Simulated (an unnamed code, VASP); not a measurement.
**V in two plane-wave programs**

One calculation is typed for both programs; each brings its own data sets and cutoff. How far apart do they land?

Main program and level: unnamed code; plane waves, with VASP 6.6.1 beside it; single point at LDA.

## Step 1: Set-up

Symmetry: Im-3m, No. 229, cubic system. The conventional cell has a = 3.029 Å, b = 3.029 Å, c = 3.029 Å, α = 90.00°, β = 90.00°, γ = 90.00°. Nearest to V lie 8 V at 2.62 Å.

Coordinates:

```cif
data_structure
_symmetry_space_group_name_H-M 'P 1'
_symmetry_Int_Tables_number 1
_cell_length_a 2.6229
_cell_length_b 2.6229
_cell_length_c 2.6229
_cell_angle_alpha 109.471
_cell_angle_beta 109.471
_cell_angle_gamma 109.471
_cell_volume 13.89
loop_
_atom_site_label
_atom_site_type_symbol
_atom_site_fract_x
_atom_site_fract_y
_atom_site_fract_z
_atom_site_occupancy
V1 V 0.00000 0.00000 0.00000 1
```

## Step 2: VASP: single point, LDA

A single point gives forces, pressure and levels at one fixed geometry, so differences don't come from the geometry; what else differs is listed under the comparison.

Lines of VASP's logs that name or quote its potential files are left out.

File INCAR:

```
SYSTEM = V
PREC = Accurate
ENCUT = 400
EDIFF = 1E-06
NELM = 100
ISMEAR = -1
SIGMA = 0.05
LREAL = .FALSE.
ALGO = Normal
GGA = CA
NBANDS = 9
ISPIN = 2
MAGMOM = 2
LMAXMIX = 4
LORBIT = 11
LWAVE = .FALSE.
LCHARG = .FALSE.
KPAR = 2
ISIF = 2
```

File POSCAR:

```
V
1.0
   -1.5143500000      1.5143500000      1.5143500000
    1.5143500000     -1.5143500000      1.5143500000
    1.5143500000      1.5143500000     -1.5143500000
V
1
Direct
    0.0000000000      0.0000000000      0.0000000000
```

File KPOINTS:

```
Automatic mesh
0
Gamma
12 12 12
0 0 0
```

The projector-augmented-wave data sets are V (PBE family, release 64).

Launch:

```console
mpirun -np 2 vasp_std
```

Numbers of over 12 decimals in the logs are rounded to 6 here.

Output:

```text
[banner, memory and clock lines left out]
running    2 mpi-ranks, on    1 nodes
 distrk:  each k-point on    1 cores,    2 groups
 distr:  one band on    1 cores,    1 groups

 POSCAR found type information on POSCAR V
 POSCAR found :  1 types and       1 ions
|                                                                             |
|               ----> ADVICE to this user running VASP <----                  |
|                                                                             |
|     You enforced a specific xc type in the INCAR file but a different       |
|     [... a line on the potential file left out ...]
|     I HOPE YOU KNOW WHAT YOU ARE DOING!                                     |
|                                                                             |

 LDA part: xc-table for (Slater(with rela. corr.)+CA(PZ))
 , standard interpolation
 POSCAR, INCAR and KPOINTS ok, starting setup
 FFT: planning ... GRIDC
 FFT: planning ... GRID_SOFT
 FFT: planning ... GRID
 WAVECAR not read
 entering main loop
       N       E                     dE             d eps       ncg     rms          rms(c)
DAV:   1    -0.924425365431E+00   -0.92443E+00   -0.18186E+03  2728   0.457E+02
DAV:   2    -0.108626783975E+02   -0.99383E+01   -0.91930E+01  2677   0.587E+01
DAV:   3    -0.110133364318E+02   -0.15066E+00   -0.14936E+00  2808   0.964E+00
DAV:   4    -0.110140390353E+02   -0.70260E-03   -0.70254E-03  2884   0.607E-01
DAV:   5    -0.110140442943E+02   -0.52590E-05   -0.52584E-05  2816   0.473E-02    0.128E+01
DAV:   6    -0.993590042946E+01    0.10781E+01   -0.45086E+00  2784   0.287E+01    0.229E+00
DAV:   7    -0.987817763184E+01    0.57723E-01   -0.24608E-01  3344   0.542E+00    0.173E+00
DAV:   8    -0.987271518508E+01    0.54624E-02   -0.93054E-03  2874   0.967E-01    0.867E-01
DAV:   9    -0.986820270470E+01    0.45125E-02   -0.17538E-03  2713   0.479E-01    0.190E-01
DAV:  10    -0.986808379007E+01    0.11891E-03   -0.64569E-04  3177   0.157E-01    0.339E-02
DAV:  11    -0.986810784234E+01   -0.24052E-04   -0.24709E-05  3001   0.387E-02    0.222E-02
DAV:  12    -0.986811402073E+01   -0.61784E-05   -0.24963E-06  2647   0.168E-02    0.806E-03
DAV:  13    -0.986811410893E+01   -0.88197E-07   -0.44871E-07  1310   0.750E-03
   1 F= -.98681141E+01 E0= -.98585926E+01  d E =-.190430E-01  mag=     0.0019
```

From OUTCAR (step 2):

```text
ion  position               nearest neighbor table
   1  0.000  0.000  0.000-

  LATTYP: Found a body centered cubic cell.
 ALAT       =     3.0287000000

 Subroutine GETGRP returns: Found 48 space group operations
 (whereof 48 operations were pure point group operations)

The static configuration has the point symmetry O_h .

 Found     72 irreducible k-points:

   k-points           NKPTS =     72   k-points in BZ     NKDIM =     72   number of bands    NBANDS=      9

   dimension x,y,z NGX =    18 NGY =   18 NGZ =   18
   dimension x,y,z NGXF=    36 NGYF=   36 NGZF=   36

   ENCUT  =  400.0 eV  29.40 Ry    5.42 a.u.   4.28  4.28  4.28*2*pi/ulx,y,z

   NELECT =       5.0000    total number of electrons

 k-points in reciprocal lattice and weights: Automatic mesh
   0.00000000  0.00000000  0.00000000       0.001
   0.08333333  0.00000000  0.00000000       0.007
   0.16666667  0.00000000  0.00000000       0.007
   0.25000000  0.00000000  0.00000000       0.007
   0.33333333  0.00000000  0.00000000       0.007
   0.41666667  0.00000000  0.00000000       0.007
   0.50000000  0.00000000  0.00000000       0.003
   0.08333333  0.08333333  0.00000000       0.014
   0.16666667  0.08333333 -0.00000000       0.028
[...]
0.50000000  0.50000000  0.41666667       0.007
   0.50000000  0.50000000  0.50000000       0.001

 average (electrostatic) potential at core
       1 -39.2243

 E-fermi :   5.5505

 spin component 1
 k-point     1 :       0.0000    0.0000    0.0000
  band No.  band energies     occupation
      1      -0.8580      1.00000
      2       5.9237      0.00057
      3       5.9237      0.00057
      4       5.9237      0.00057
      5       7.8249      0.00000
      6       7.8249      0.00000
    ...

 k-point     2 :       0.0833    0.0000    0.0000
  band No.  band energies     occupation
      1      -0.5872      1.00000
      2       5.8128      0.00524
      3       5.8988      0.00094
      4       6.1160      0.00001
      5       7.7050      0.00000
      6       7.8333      0.00000
    ...

 k-point     3 :       0.1667    0.0000    0.0000
  band No.  band energies     occupation
      1       0.1745      1.00000
      2       5.5209      0.64376
      3       5.7604      0.01480
      4       6.6648      0.00000
      5       7.5181      0.00000
      6       7.8656      0.00000
      7      23.9717      0.00000
    ...

 k-point     4 :       0.2500    0.0000    0.0000
  band No.  band energies     occupation
      1       1.2373      1.00000
      2       5.1454      0.99970
      3       5.5363      0.57063
      4       7.4821      0.00000
      5       7.5221      0.00000
      6       7.9329      0.00000
      7      21.4144      0.00000
      8      24.2586      0.00000
    ...

 k-point     5 :       0.3333    0.0000    0.0000
  band No.  band energies     occupation
      1       2.1464      1.00000
      2       4.7931      1.00000
      3       5.7034      0.04491
      4       7.6800      0.00000
      5       8.0292      0.00000
      6       8.4031      0.00000
      7      18.6743      0.00000
    ...

 k-point     6 :       0.4167    0.0000    0.0000
  band No.  band energies     occupation
      1       2.4716      1.00000
      2       4.5481      1.00000
      3       6.5822      0.00000
      4       7.8203      0.00000
      5       8.1201      0.00000
      6       9.1697      0.00000
      7      16.3547      0.00000
    ...

  Total       -1.6749267     -1.6749267     -1.6749267     -0.0000000     -0.0000000      0.0000000
  in kB     -193.1824242   -193.1824242   -193.1824242     -0.0000000     -0.0000000      0.0000000
  external PRESSURE =    -193.1824242 kB  Pullay stress =       0.0000000 kB

  energy-cutoff  :      400.00
  volume of cell :       13.89
      direct lattice vectors                 reciprocal lattice vectors
    -1.514350000  1.514350000  1.514350000     0.000000000  0.330174662  0.330174662
     1.514350000 -1.514350000  1.514350000     0.330174662  0.000000000  0.330174662
     1.514350000  1.514350000 -1.514350000     0.330174662  0.330174662  0.000000000

 POSITION                                       TOTAL-FORCE (eV/Angst)
 -----------------------------------------------------------------------------------
      0.00000      0.00000      0.00000         0.000000     -0.000000      0.000000
 -----------------------------------------------------------------------------------
    total drift:                                0.000000     -0.000000      0.000000

  FREE ENERGIE OF THE ION-ELECTRON SYSTEM (eV)
  ---------------------------------------------------
  free  energy   TOTEN  =        -9.8681141089 eV

  energy  without entropy=       -9.8490710626  energy(sigma->0) =       -9.85859259

 total charge
# of ion       s       p       d       tot
------------------------------------------
    1        0.561   0.613   3.522   4.696

 magnetization (x)
# of ion       s       p       d       tot
------------------------------------------
    1        0.000   0.000   0.002   0.002

[... 6 further parts left out ...]
```

The moments of the start collapse, so the state is non-magnetic; other starts or orders were not tried. The PAW data sets were made with PBE, though LDA sets exist; this is a small mismatch. The data set V keeps the semicore shell frozen, which is cheaper and a little less accurate.

## Step 3: unnamed code: single point, LDA

The unnamed code runs on its default PAW (the set named soft_2) files.

The same cell, functional (in two slightly different forms), mesh and smearing now go to the unnamed code, which takes its cutoff from its data sets.

File input.yaml:

```yaml
crystal:
  lattice:
    - [-1.51435, 1.51435, 1.51435]
    - [1.51435, -1.51435, 1.51435]
    - [1.51435, 1.51435, -1.51435]
  atoms:
    - { symbol: V, position: [0.0, 0.0, 0.0], spin: 2.0 }
hamiltonian:
  xc: lda
  pseudopotentials: { kind: paw }
magnetization:
  spin_polarized: true
kpoints:
  mp_grid: { grid: [12, 12, 12] }
scf:
  occupations: { method: fermi_dirac, width: 0.05 }
  n_extra_bands: 7
output:
  forces: true
  stress: true
  eigenvalues: true
```

Launch:

```console
dft run input.yaml --threads 2 --pin off --max-ram 4608MiB --backend cpu --events-out ev --progress --plain --runs-dir out
```

Output:

```text
scf.n_extra_bands = 7 over 7 filled bands (N_el = 13.0): the run solves 14 bands
Engine: dft, aarch64-unknown-linux-gnu
Pseudopotentials: kind: paw
Pseudopotential: V, paw, valence charge 13, recommended cutoff 420 eV (normal), V.paw
Functional definition: SPW92
  exchange = slater_x
  correlation = pw_c
Crystal: 1 atoms, lattice volume = 13.891 Å³
Basis set: ecut = 420 eV, 249 PW (Γ)
Bands: 14, of which v1, the nominal top of the filled ones, is band 7 counted from 1 (6 counted from 0)
Symmetry: 48 space group operations
Space group: Im-3m (ITA 229), of the structure as read, at distance tolerance 2.4e-5 Å
Magnetic group: BNS 229.140 (UNI 1642), of the structure as read, at distance tolerance 2.4e-5 Å
k-points: 72 of 1728
Non-local potential: V, projectors of the file, l = 0: 3, l = 1: 2, l = 2: 3, l = 3: 1
PAW form: soft (Blöchl's): semilocal exchange-correlation on the pseudo side does not see the compensation charge
PAW frozen core: V, regenerated for the run's functional, and the local potential with it (the file was generated under x = pbe(κ = 0.804, μ = 0.219515), c = pbe(β = 0.066725))
PAW one-centre angular grid: V, 590 points (default); XC on 64 Gauss nodes
Initial density: superposition of atomic densities (chi_scale 0.1, normalization cell)
Starting moments: Σ|m| = 2 μB on 1 of 1 site
Initial wavefunctions: pseudopotential atomic-orbital guess
Functional: x = slater, c = lda
SCF iter   1: F=—  HF=-2861.683290 eV  |F-HF|=—  |Δ(HF+E_count)|=         —  Δρ=1.89e-1 (↑1.89e-1 ↓8.40e-2)  dr2=1.92e0  dr2_m=2.23e0  M=0.303 μB ∫|m|=0.303 μB  β_m=0.30  ethr=3.10e-3  ⟨swp⟩=4.4  Hψ=9051  notcnv=0
Mixer restart at iter 1: flushing history
preconditioner: auto → none  [metal: Δε(μ)=0.039 eV  Ē_g=12.253 eV  σ=0.050 eV  W_gap=0.19  n_scr=0 (ndim 8)  ℏωp=22.3 eV  f_vac=0.000  D(μ)=1.36/eV (n_scr^D=18)]
SCF iter   2: F=—  HF=-2860.285327 eV  |F-HF|=—  |Δ(HF+E_count)|=    1.40e0  Δρ=9.55e-2 (↑9.55e-2 ↓8.24e-2)  dr2=6.54e-2  dr2_m=9.94e-1  M=0.342 μB ∫|m|=0.342 μB  β_m=0.44  ethr=3.10e-3  ⟨swp⟩=3.0  Hψ=4922  notcnv=0  defer=245
SCF iter   3: F=—  HF=-2860.281008 eV  |F-HF|=—  |Δ(HF+E_count)|=   4.32e-3  Δρ=3.82e-2 (↑3.61e-2 ↓3.82e-2)  dr2=1.34e-3  dr2_m=1.75e-1  M=0.298 μB ∫|m|=0.298 μB  β_m=0.58  ethr=5.03e-4  ⟨swp⟩=2.0  Hψ=2886  notcnv=0  defer=245
SCF iter   4: F=—  HF=-2860.372279 eV  |F-HF|=—  |Δ(HF+E_count)|=   9.13e-2  Δρ=8.01e-3 (↑6.29e-3 ↓8.01e-3)  dr2=3.24e-3  dr2_m=5.77e-3  M=0.151 μB ∫|m|=0.151 μB  β_m=0.79  ethr=1.03e-5  ⟨swp⟩=2.0  Hψ=3774  notcnv=0  defer=245
SCF iter   5: F=—  HF=-2860.374427 eV  |F-HF|=—  |Δ(HF+E_count)|=   2.15e-3  Δρ=2.66e-3 (↑1.34e-3 ↓2.66e-3)  dr2=1.74e-3  dr2_m=1.32e-4  M=0.010 μB ∫|m|=0.010 μB  β_m=0.87  ethr=1.03e-5  ⟨swp⟩=2.2  Hψ=3706  notcnv=0  defer=245
SCF iter   6: F=—  HF=-2860.377036 eV  |F-HF|=—  |Δ(HF+E_count)|=   2.61e-3  Δρ=1.26e-3 (↑1.26e-3 ↓6.21e-4)  dr2=3.43e-4  dr2_m=3.81e-5  M=0.022 μB ∫|m|=0.022 μB  β_m=0.94  ethr=1.03e-5  ⟨swp⟩=2.4  Hψ=2777  notcnv=0  defer=244
SCF iter   7: F=—  HF=-2860.377167 eV  |F-HF|=—  |Δ(HF+E_count)|=   1.30e-4  Δρ=6.55e-4 (↑6.55e-4 ↓5.74e-4)  dr2=1.32e-6  dr2_m=4.79e-5  M=0.013 μB ∫|m|=0.013 μB  β_m=0.91  ethr=2.64e-6  ⟨swp⟩=2.4  Hψ=2662  notcnv=0  defer=244
SCF iter   8: F=—  HF=-2860.377167 eV  |F-HF|=—  |Δ(HF+E_count)|=   4.09e-7  Δρ=2.30e-4 (↑2.30e-4 ↓1.47e-4)  dr2=1.32e-6  dr2_m=4.40e-6  M=0.004 μB ∫|m|=0.004 μB  β_m=0.96  ethr=1.01e-8  ⟨swp⟩=2.7  Hψ=3021  notcnv=0  defer=244
SCF iter   9: F=—  HF=-2860.377167 eV  |F-HF|=—  |Δ(HF+E_count)|=   1.89e-7  Δρ=4.73e-5 (↑4.73e-5 ↓1.82e-5)  dr2=2.04e-7  dr2_m=1.13e-7  M=0.001 μB ∫|m|=0.001 μB  β_m=0.98  ethr=1.01e-8  ⟨swp⟩=1.6  Hψ=2298  notcnv=0  defer=244
SCF iter  10: F=—  HF=-2860.377167 eV  |F-HF|=—  |Δ(HF+E_count)|=   3.58e-8  Δρ=5.56e-6 (↑5.56e-6 ↓2.27e-6)  dr2=2.32e-9  dr2_m=1.71e-9  M=0.000 μB ∫|m|=0.000 μB  β_m=0.99  ethr=1.57e-9  ⟨swp⟩=2.1  Hψ=2501  notcnv=0  defer=244
SCF iter  11: F=—  HF=-2860.377167 eV  |F-HF|=—  |Δ(HF+E_count)|=  1.10e-10  Δρ=9.50e-8 (↑5.82e-8 ↓9.50e-8)  dr2=5.33e-13  dr2_m=6.12e-13  M=-0.000 μB ∫|m|=0.000 μB  β_m=0.99  ethr=1.79e-11  ⟨swp⟩=2.3  Hψ=2633  notcnv=0  defer=244
SCF iter  12: F=-2860.377167 eV  HF=-2860.377167 eV  |F-HF|=0.00e0  |Δ(HF+E_count)|=  9.09e-13  Δρ=1.84e-8 (↑1.84e-8 ↓1.35e-8)  dr2=1.03e-14  dr2_m=3.07e-14  M=-0.000 μB ∫|m|=0.000 μB  ethr=1.00e-12  ⟨swp⟩=4.7  Hψ=6963  notcnv=0
SCF 1 converged in 12 iterations: F = -2860.377167 eV  dr2 = 1.03e-14
  greatest PAW one-centre occupation: 1.000 electrons in one spin orbital (limit 2), on the V atom at site 0 (counted from 0), in its partial waves of l = 0
WARN: the starting moments were not kept: the SCF closed with an absolute magnetisation of 1.3e-6 μB, where they sum to 2 μB in size (1 site). That is at most 0.1 of that sum. Measured as dr2_m measures the in/out step, that magnetisation stands 8.2e-13 eV from none, at or under the dr2_threshold of 1.0e-7 eV: it is no larger than a step whose dr2_m would equal this threshold. The system may hold no moment; this SCF  [...]
SCF converged after 12 iterations
Magnetization: -0.0000 μB (6.5000 up, 6.5000 down)
Absolute magnetization: 0.0000 μB (∫|ρ↑−ρ↓|, with the PAW one-centre terms)
Spin contamination: 0.0000 ħ² per cell (⟨S²⟩ above its minimum at these occupations)
Per-site moments (μB) at R_I (Å): [(-1.0180658410126103e-6, 1.081959)]
Free energy (F): -2860.377167 eV
Harris-Foulkes:  -2860.377167 eV  (|F-HF|=0.00e0)
Internal energy: -2860.358556 eV  (E = F + TS)
E sigma→0 (E₀):  -2860.367862 eV
Entropy (-TS):   -0.018611 eV (-18.611 meV/atom)
Fermi energy:    15.607359 eV
--- Per-component energies (eV) ---
  E_band       = -153.448202
  E_kinetic    = 335.279119
  E_local      = -920.176632  (includes V_loc(G=0)·N_el)
  E_nonlocal   = -40.918574
  E_hartree    = 417.508402
  E_xc         = -129.012760
  E_vxc        = -164.456957  (∫ρ·V_xc dr)
  E_paw        = -1061.334697  (= ΣΔE_a)
  E_vpaw       = -198.192198  (= ΣTr[D̂ρ^β])
  E_aug_tail   = 0.000240  (compensation charges beyond the density's cutoff)
  E_ewald      = -1462.049804
  E_core_change = 0.346150  (= ΣΔE_core)
  E_smearing   = -0.018611  (= −TS)
  E_closure    = 0.000000  (closes the sum)
  Σ components = -2860.377167   (vs F -2860.377167, Δ=0.00e0)
--- Forces (eV/Å), atoms counted from 1 ---
  atom   1  V      0.00000000     0.00000000    -0.00000000
  max |Σ_I F_I| component: 9.04e-32 eV/Å
--- Stress (GPa, compression-positive) ---
      -17.778060       0.000000       0.000000
       -0.000000     -17.778060      -0.000000
        0.000000      -0.000000     -17.778060
  P = ⅓ Tr σ = -17.7781 GPa (-177.781 kbar)
--- Band table (eV; the first three rows and the last of 144) ---
  k-point 0 ↑: bands = [... 3 lower, -21.1564, 9.1538, 16.0004, 16.0004, 16.0004, 17.9203, 17.9203, 35.9892, ... 3 higher]
  k-point 1 ↑: bands = [... 3 lower, -21.1568, 9.4252, 15.8879, 15.9742, 16.1934, 17.7976, 17.9280, 35.4264, ... 3 higher]
  k-point 2 ↑: bands = [... 3 lower, -21.1578, 10.1878, 15.5924, 15.8305, 16.7452, 17.6075, 17.9600, 33.8060, ... 3 higher]
  k-point 71 ↓: bands = [... 3 lower, -21.7327, 12.7404, 12.7404, 19.2101, 19.2101, 19.2101, 25.5418, 25.5418, ... 3 higher]
```

The job ended after 1.7 s (2 threads of Arm Neoverse V2, shared host; peak memory 0.28 GiB).

The run ends at a pressure of -17.78 GPa.

## Step 4: Comparison

Known differences besides the PAW data sets themselves: the two LDA forms differ slightly; the data sets hold 13 valence electrons in the unnamed code (default PAW (the set named soft_2) files) and 5 in VASP; the cutoff is 420 eV in the unnamed code and 400 eV in VASP; the unnamed code makes its cores anew for this functional, VASP keeps those of its PBE data sets. Total energies have different zeros and are not compared.

Compared:

```csv
quantity,unnamed code,VASP,difference
pressure (GPa),-17.78,-19.32,+1.54
```

The unnamed code's pressure holds a Pulay correction of 0.07 GPa; VASP's holds none.

## Step 5: What moves the difference

The difference is large enough to ask for its cause, so further runs change the set-up of one program at a time, as the table lists.

```csv
run,difference in pressure (GPa)
as above,1.5
"cores kept as stored, as VASP does, whose cores stay as stored",1.6
The unnamed code's larger PAW set (cutoff 930 eV),1.6
norm-conserving potentials (cutoff 1143 eV),1.6
```

Wall times of the further runs, in the table's order: the unnamed code 1.2 s, the unnamed code 2.3 s and the unnamed code 4.3 s, on 2 threads of Arm Neoverse V2, shared host.

## Step 6: Results

| Property | Result |
| --- | --- |
| difference in pressure (single point, LDA) | 1.5 GPa |

In words: The difference in pressure is 1.5 GPa (single point, LDA), beyond the 1 GPa picked in this series as the mark of a large difference. For single point, LDA: no further run halves the difference in pressure; only the unnamed code's side was varied, and the unnamed code's runs with other potentials lie closer to each other than to VASP, which for this quantity points to VASP's side; this was not tested here. Differences of this kind measure data sets and numerical settings, not the functional's error against experiment.

[Lines on the potential files, build, host, timing and source positions are cut from VASP's logs without a mark.]

[Logs are printed without paths, hosts, clocks, repeated set-up lines and the standing remarks that a program may print on its own settings, such as how far it seeks lower states.]

[Hosts, paths, dates, database ids (printed as entryN), source tags and the programs' standing remarks are cut or masked in the printed files.]
